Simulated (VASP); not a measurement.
# GW-BSE spectrum of GaSe

What does the electron-hole attraction do to the spectrum of GaSe? The cell has space group P6_3/mmc. The start is a cell from a database of measured crystal structures.

Method: LDA; plane waves and PAW (Se, Ga_d), in the first sound run; inputs show where later runs differ, in VASP 6.6.1.

The database entry behind the starting cell differs from later determinations by our own check (a about 0.4 % short), so it need not match the best structure at ambient conditions.

### Step 1. Starting point

Symmetry: P6_3/mmc, No. 194, hexagonal system. Conventional cell: a = 3.742 Å, b = 3.742 Å, c = 15.919 Å, α = 90.00°, β = 90.00°, γ = 120.00°. Se has 3 Ga at 2.48 Å nearest. Nearest to Ga lie 1 Ga at 2.32 Å and 3 Se at 2.48 Å. Farther neighbours and most contacts between anions are not listed.

Structure file:

```xyz
8
Lattice="3.7420 0.0000 0.0000 -1.8710 3.2407 0.0000 0.0000 0.0000 15.9190" Properties=species:S:1:pos:R:3 pbc="T T T"
Se    0.0000    2.1604    9.5514
Se    1.8710    1.0802    1.5919
Se    0.0000    2.1604   14.3271
Se    1.8710    1.0802    6.3676
Ga    0.0000    2.1604    2.8177
Ga    1.8710    1.0802   10.7772
Ga    0.0000    2.1604    5.1418
Ga    1.8710    1.0802   13.1013
```

### Step 2. Relaxation

The atoms are relaxed first inside the given cell, which is kept (ISIF = 2), since band edges depend on the positions.

File INCAR:

```
SYSTEM = GaSe
PREC = Accurate
ENCUT = 400
EDIFF = 1E-06
NELM = 100
ISMEAR = 0
SIGMA = 0.05
LREAL = .FALSE.
ALGO = Normal
GGA = CA
NBANDS = 47
LWAVE = .FALSE.
LCHARG = .FALSE.
KPAR = 8
IBRION = 2
NSW = 60
ISIF = 2
EDIFFG = -0.01
```

File POSCAR:

```
GaSe
1.0
    3.7420000000      0.0000000000      0.0000000000
   -1.8710000000      3.2406670610      0.0000000000
    0.0000000000      0.0000000000     15.9190000000
Se Ga
4 4
Direct
    0.3333333333      0.6666666667      0.6000000000
    0.6666666667      0.3333333333      0.1000000000
    0.3333333333      0.6666666667      0.9000000000
    0.6666666667      0.3333333333      0.4000000000
    0.3333333333      0.6666666667      0.1770000000
    0.6666666667      0.3333333333      0.6770000000
    0.3333333333      0.6666666667      0.3230000000
    0.6666666667      0.3333333333      0.8230000000
```

File KPOINTS:

```
Automatic mesh
0
Gamma
6 6 2
0 0 0
```

The projector-augmented-wave data sets are Se and Ga_d (PBE family, release 64).

Command:

```
$ mpirun -np 8 vasp_std
```

The log of the run:

```text
[banner, memory and clock lines left out]
running    8 mpi-ranks, on    1 nodes
 distrk:  each k-point on    1 cores,    8 groups
 distr:  one band on    1 cores,    1 groups

 POSCAR found type information on POSCAR SeGa
 POSCAR found :  2 types and       8 ions
|                                                                             |
|           W    W    AA    RRRRR   N    N  II  N    N   GGGG   !!!           |
|           W    W   A  A   R    R  NN   N  II  NN   N  G    G  !!!           |
|           W    W  A    A  R    R  N N  N  II  N N  N  G       !!!           |
|           W WW W  AAAAAA  RRRRR   N  N N  II  N  N N  G  GGG   !            |
|           WW  WW  A    A  R   R   N   NN  II  N   NN  G    G                |
|           W    W  A    A  R    R  N    N  II  N    N   GGGG   !!!           |
|                                                                             |
|     For optimal performance we recommend to set                             |
|       NCORE = 2 up to number-of-cores-per-socket                            |
|     NCORE specifies how many cores store one orbital (NPAR=cpu/NCORE).      |
|     This setting can greatly improve the performance of VASP for DFT.       |
|     The default, NCORE=1 might be grossly inefficient on modern             |
|     multi-core architectures or massively parallel machines. Do your        |
|     Unfortunately you need to use the default for GW and RPA                |
|     calculations (for HF NCORE is supported but not extensively tested      |
|     yet).                                                                   |
|                                                                             |

|                                                                             |
|               ----> ADVICE to this user running VASP <----                  |
|                                                                             |
|     You enforced a specific xc type in the INCAR file but a different       |
|     [... a line on the potential file left out ...]
|     I HOPE YOU KNOW WHAT YOU ARE DOING!                                     |
|                                                                             |

 LDA part: xc-table for (Slater(with rela. corr.)+CA(PZ))
 , standard interpolation
 POSCAR, INCAR and KPOINTS ok, starting setup
 FFT: planning ... GRIDC
 FFT: planning ... GRID_SOFT
 FFT: planning ... GRID
 WAVECAR not read
 entering main loop
       N       E                     dE             d eps       ncg     rms          rms(c)
DAV:   1     0.659649893247E+03    0.65965E+03   -0.29855E+04  1424   0.194E+03
DAV:   2     0.763948376681E+02   -0.58326E+03   -0.56042E+03  1409   0.552E+02
DAV:   3    -0.292748531333E+02   -0.10567E+03   -0.10350E+03  1579   0.165E+02
DAV:   4    -0.359898481207E+02   -0.67150E+01   -0.66611E+01  1617   0.451E+01
DAV:   5    -0.361965916781E+02   -0.20674E+00   -0.20651E+00  1562   0.774E+00    0.741E+00
DAV:   6    -0.355862931393E+02    0.61030E+00   -0.91454E-01  1944   0.153E+01    0.430E+00
DAV:   7    -0.354427772041E+02    0.14352E+00   -0.68641E-01  1447   0.424E+00    0.628E-01
DAV:   8    -0.354443943335E+02   -0.16171E-02   -0.10306E-01  1505   0.298E+00    0.388E-01
DAV:   9    -0.354437857481E+02    0.60859E-03   -0.95722E-03  1662   0.869E-01    0.120E-01
DAV:  10    -0.354435556979E+02    0.23005E-03   -0.23087E-03  1618   0.299E-01    0.543E-02
DAV:  11    -0.354435870385E+02   -0.31341E-04   -0.40251E-04  1538   0.106E-01    0.271E-02
DAV:  12    -0.354435904146E+02   -0.33761E-05   -0.35795E-05  1872   0.396E-02    0.188E-02
DAV:  13    -0.354435902352E+02    0.17935E-06   -0.47303E-06  1289   0.116E-02
   1 F= -.35443590E+02 E0= -.35443590E+02  d E =-.354436E+02
 curvature:   0.00 expect dE= 0.000E+00 dE for cont linesearch  0.000E+00
 trial: gam= 0.00000 g(F)=  0.336E+00 g(S)=  0.000E+00 ort = 0.000E+00 (trialstep = 0.100E+01)
 search vector abs. value=  0.336E+00
 bond charge predicted
       N       E                     dE             d eps       ncg     rms          rms(c)
DAV:   1    -0.353837081445E+02    0.59882E-01   -0.55690E+01  1666   0.362E+01    0.125E+00
DAV:   2    -0.355541863015E+02   -0.17048E+00   -0.18215E+00  1629   0.806E+00    0.322E-01
DAV:   3    -0.355651675602E+02   -0.10981E-01   -0.16389E-01  1943   0.287E+00    0.288E-01
DAV:   4    -0.355650401243E+02    0.12744E-03   -0.53619E-03  1593   0.566E-01    0.173E-01
DAV:   5    -0.355646293468E+02    0.41078E-03   -0.21524E-03  1739   0.245E-01    0.467E-02
DAV:   6    -0.355646346656E+02   -0.53188E-05   -0.33864E-04  1705   0.166E-01    0.276E-02
DAV:   7    -0.355646328548E+02    0.18109E-05   -0.29482E-05  1780   0.412E-02    0.125E-02
DAV:   8    -0.355646329047E+02   -0.49939E-07   -0.81310E-06  1429   0.244E-02
   2 F= -.35564633E+02 E0= -.35564633E+02  d E =-.121043E+00
[...]
3 F= -.35573104E+02 E0= -.35573104E+02  d E =-.129514E+00
[...]
4 F= -.35573060E+02 E0= -.35573060E+02  d E =-.129470E+00
[...]
5 F= -.35573276E+02 E0= -.35573276E+02  d E =-.215860E-03
[...]
6 F= -.35573328E+02 E0= -.35573328E+02  d E =-.268584E-03
[...]
7 F= -.35573484E+02 E0= -.35573484E+02  d E =-.155492E-03
 trial-energy change:   -0.000155  1 .order   -0.000154   -0.000208   -0.000100
 step:   2.1248(harm=  2.1248)  dis= 0.00394  next Energy=   -35.573529 (dE=-0.201E-03)
 bond charge predicted
       N       E                     dE             d eps       ncg     rms          rms(c)
DAV:   1    -0.355734450001E+02    0.39332E-04   -0.13270E-02  1337   0.397E-01    0.350E-02
DAV:   2    -0.355735334286E+02   -0.88429E-04   -0.10198E-03  1750   0.124E-01    0.123E-02
DAV:   3    -0.355735316171E+02    0.18115E-05   -0.23445E-05  1549   0.259E-02    0.102E-02
DAV:   4    -0.355735312425E+02    0.37459E-06   -0.42210E-06  1411   0.110E-02
   8 F= -.35573531E+02 E0= -.35573531E+02  d E =-.202885E-03
 curvature:  -1.63 expect dE=-0.454E-05 dE for cont linesearch -0.101E-08
 trial: gam= 0.08723 g(F)=  0.279E-05 g(S)=  0.000E+00 ort =-0.424E-06 (trialstep = 0.130E+01)
 search vector abs. value=  0.492E-05
 reached required accuracy - stopping structural energy minimisation
```

The job ended after 77 s (8 MPI ranks of Intel Xeon Platinum 8375C at 2.90GHz (Ice Lake), shared host; peak memory 2.2 GiB).

The logs omit lines about the potential files and the build; timing stands in the text.

OUTCAR, selected parts (step 2):

```text
ion  position               nearest neighbor table
   1  0.333  0.667  0.600-   6 2.48   6 2.48   6 2.48
   2  0.667  0.333  0.100-   5 2.48   5 2.48   5 2.48
   3  0.333  0.667  0.900-   8 2.48   8 2.48   8 2.48
   4  0.667  0.333  0.400-   7 2.48   7 2.48   7 2.48
   5  0.333  0.667  0.177-   7 2.32   2 2.48   2 2.48   2 2.48
   6  0.667  0.333  0.677-   8 2.32   1 2.48   1 2.48   1 2.48
   7  0.333  0.667  0.323-   5 2.32   4 2.48   4 2.48   4 2.48
   8  0.667  0.333  0.823-   6 2.32   3 2.48   3 2.48   3 2.48

  LATTYP: Found a hexagonal cell.
 ALAT       =     3.7420000000
 C/A-ratio  =     4.2541421700

 Subroutine GETGRP returns: Found 24 space group operations
 (whereof 12 operations were pure point group operations)

The static configuration has the point symmetry D_3d.
 The point group associated with its full space group is D_6h.

 Found     14 irreducible k-points:

   k-points           NKPTS =     14   k-points in BZ     NKDIM =     14   number of bands    NBANDS=     47

   dimension x,y,z NGX =    24 NGY =   24 NGZ =  108
   dimension x,y,z NGXF=    48 NGYF=   48 NGZF=  216

   ENCUT  =  400.0 eV  29.40 Ry    5.42 a.u.   6.10  6.10 25.96*2*pi/ulx,y,z

   NELECT =      76.0000    total number of electrons

 k-points in reciprocal lattice and weights: Automatic mesh
   0.00000000  0.00000000  0.00000000       0.014
   0.16666667  0.00000000  0.00000000       0.083
   0.33333333  0.00000000  0.00000000       0.083
   0.50000000  0.00000000  0.00000000       0.042
   0.16666667  0.16666667  0.00000000       0.083
   0.33333333  0.16666667  0.00000000       0.167
   0.33333333  0.33333333  0.00000000       0.028
   0.00000000  0.00000000  0.50000000       0.014
   0.16666667  0.00000000  0.50000000       0.083
[...]
0.33333333  0.16666667  0.50000000       0.167
   0.33333333  0.33333333  0.50000000       0.028

 average (electrostatic) potential at core
       1 -54.8404       2 -54.8404       3 -54.8404       4 -54.8404       5 -66.6573
       6 -66.6573       7 -66.6573       8 -66.6573

 E-fermi :   3.5521

 k-point     1 :       0.0000    0.0000    0.0000
  band No.  band energies     occupation
    ...
     34       1.9271      2.00000
     35       1.9271      2.00000
     36       2.0553      2.00000
     37       2.0553      2.00000
     38       3.3070      2.00000
     39       4.0746      0.00000
     40       5.0419      0.00000
     41       5.2876      0.00000
     42       5.4333      0.00000
     43       7.1179      0.00000
    ...

 k-point     2 :       0.1667    0.0000    0.0000
  band No.  band energies     occupation
    ...
     34       1.4886      2.00000
     35       1.5219      2.00000
     36       1.6883      2.00000
     37       2.0633      2.00000
     38       2.9967      2.00000
     39       5.4492      0.00000
     40       5.5964      0.00000
     41       5.7823      0.00000
     42       5.9299      0.00000
     43       7.1176      0.00000
    ...

 k-point     3 :       0.3333    0.0000    0.0000
  band No.  band energies     occupation
    ...
     34       0.8922      2.00000
     35       0.9871      2.00000
     36       1.0867      2.00000
     37       1.7957      2.00000
     38       1.9392      2.00000
     39       4.5192      0.00000
     40       4.8973      0.00000
     41       5.1796      0.00000
     42       5.3537      0.00000
     43       7.0332      0.00000
    ...

  Total       -1.2576104     -1.2576104     -0.7789986      0.0000000     -0.0000000      0.0000000
  in kB      -10.4376501    -10.4376501     -6.4653688      0.0000000     -0.0000000      0.0000000
  external PRESSURE =      -9.1135563 kB  Pullay stress =       0.0000000 kB

  energy-cutoff  :      400.00
  volume of cell :      193.04
      direct lattice vectors                 reciprocal lattice vectors
     3.742000000  0.000000000  0.000000000     0.267236772  0.154289222  0.000000000
    -1.871000000  3.240667061  0.000000000     0.000000000  0.308578444  0.000000000
     0.000000000  0.000000000 15.919000000     0.000000000  0.000000000  0.062818016

 POSITION                                       TOTAL-FORCE (eV/Angst)
 -----------------------------------------------------------------------------------
     -0.00000      2.16044      9.57772         0.000000     -0.000000     -0.000584
      1.87100      1.08022      1.61822        -0.000000      0.000000     -0.000584
     -0.00000      2.16044     14.30078         0.000000     -0.000000      0.000584
      1.87100      1.08022      6.34128         0.000000      0.000000      0.000584
     -0.00000      2.16044      2.77413         0.000000      0.000000      0.003755
      1.87100      1.08022     10.73363         0.000000     -0.000000      0.003755
     -0.00000      2.16044      5.18537        -0.000000      0.000000     -0.003755
      1.87100      1.08022     13.14487        -0.000000     -0.000000     -0.003755
 -----------------------------------------------------------------------------------
    total drift:                               -0.000000      0.000000      0.000000

  FREE ENERGIE OF THE ION-ELECTRON SYSTEM (eV)
  ---------------------------------------------------
  free  energy   TOTEN  =       -35.5735312425 eV

  energy  without entropy=      -35.5735312425  energy(sigma->0) =      -35.57353124

 reached required accuracy - stopping structural energy minimisation

[... 3 further parts left out ...]
```

CONTCAR:

```
GaSe
   1.00000000000000
     3.7420000000000000    0.0000000000000000    0.0000000000000000
    -1.8710000000000000    3.2406670609999999    0.0000000000000000
     0.0000000000000000    0.0000000000000000   15.9190000000000005
  Se              Ga
     4     4
Direct
     0.3333333332999970    0.6666666667000030    0.6016536705824048
     0.6666666667000030    0.3333333332999970    0.1016536705824048
     0.3333333332999970    0.6666666667000030    0.8983463294175952
     0.6666666667000030    0.3333333332999970    0.3983463294175952
     0.3333333332999970    0.6666666667000030    0.1742655394720828
     0.6666666667000030    0.3333333332999970    0.6742655394720827
     0.3333333332999970    0.6666666667000030    0.3257344605279172
     0.6666666667000030    0.3333333332999970    0.8257344605279173
```

The PAW data sets were made with PBE, though LDA sets exist; this is a small mismatch. The run keeps the 24 symmetry operations of its start, so it cannot find a distortion of lower symmetry.

Relaxation path:

```csv
step,energy less that of the first step (eV),largest force (eV/Å)
1,0.0000,1.2058
2,-0.1210,0.3007
3,-0.1295,0.0300
4,-0.1295,0.0356
5,-0.1297,0.0244
6,-0.1297,0.0275
7,-0.1299,0.0130
8,-0.1299,0.0038
```

The atoms that moved most (Å):

```csv
atom,dx,dy,dz,length
Ga8,0.000,0.000,0.044,0.044
Ga7,0.000,0.000,0.044,0.044
Ga6,0.000,0.000,-0.044,0.044
Ga5,0.000,0.000,-0.044,0.044
Se3,0.000,0.000,-0.026,0.026
Se1,0.000,0.000,0.026,0.026
Se4,0.000,0.000,-0.026,0.026
Se2,0.000,0.000,0.026,0.026
```

Final coordinates:

```cif
data_structure
_symmetry_space_group_name_H-M 'P 1'
_symmetry_Int_Tables_number 1
_cell_length_a 3.7420
_cell_length_b 3.7420
_cell_length_c 15.9190
_cell_angle_alpha 90.000
_cell_angle_beta 90.000
_cell_angle_gamma 120.000
_cell_volume 193.04
loop_
_atom_site_label
_atom_site_type_symbol
_atom_site_fract_x
_atom_site_fract_y
_atom_site_fract_z
_atom_site_occupancy
Se1 Se 0.33333 0.66667 0.60165 1
Se2 Se 0.66667 0.33333 0.10165 1
Se3 Se 0.33333 0.66667 0.89835 1
Se4 Se 0.66667 0.33333 0.39835 1
Ga5 Ga 0.33333 0.66667 0.17427 1
Ga6 Ga 0.66667 0.33333 0.67427 1
Ga7 Ga 0.33333 0.66667 0.32573 1
Ga8 Ga 0.66667 0.33333 0.82573 1
```

Numbers from this step:

```
free energy (TOTEN) : -35.57 eV
Fermi energy        : 3.552 eV
pressure            : -0.9114 GPa
```

At LDA, with these data sets, the largest force is down to 0.0038 eV/Å.

(Continued in part 2 of 4.)

[Lines on the potential files, build, host, timing and source positions are cut from VASP's logs without a mark.]

[Logs are printed without paths, hosts, clocks, repeated set-up lines and the standing remarks that a program may print on its own settings, such as how far it seeks lower states.]

[Hosts, paths, dates, database ids (printed as entryN), source tags and the programs' standing remarks are cut or masked in the printed files.]

[Pressures printed for these runs are not shown converged in the cutoff: they can be off by several GPa and have the wrong sign.]

[In band tables of VASP the shares of atoms and orbitals are scaled to a sum of 1 inside the atoms' spheres.]
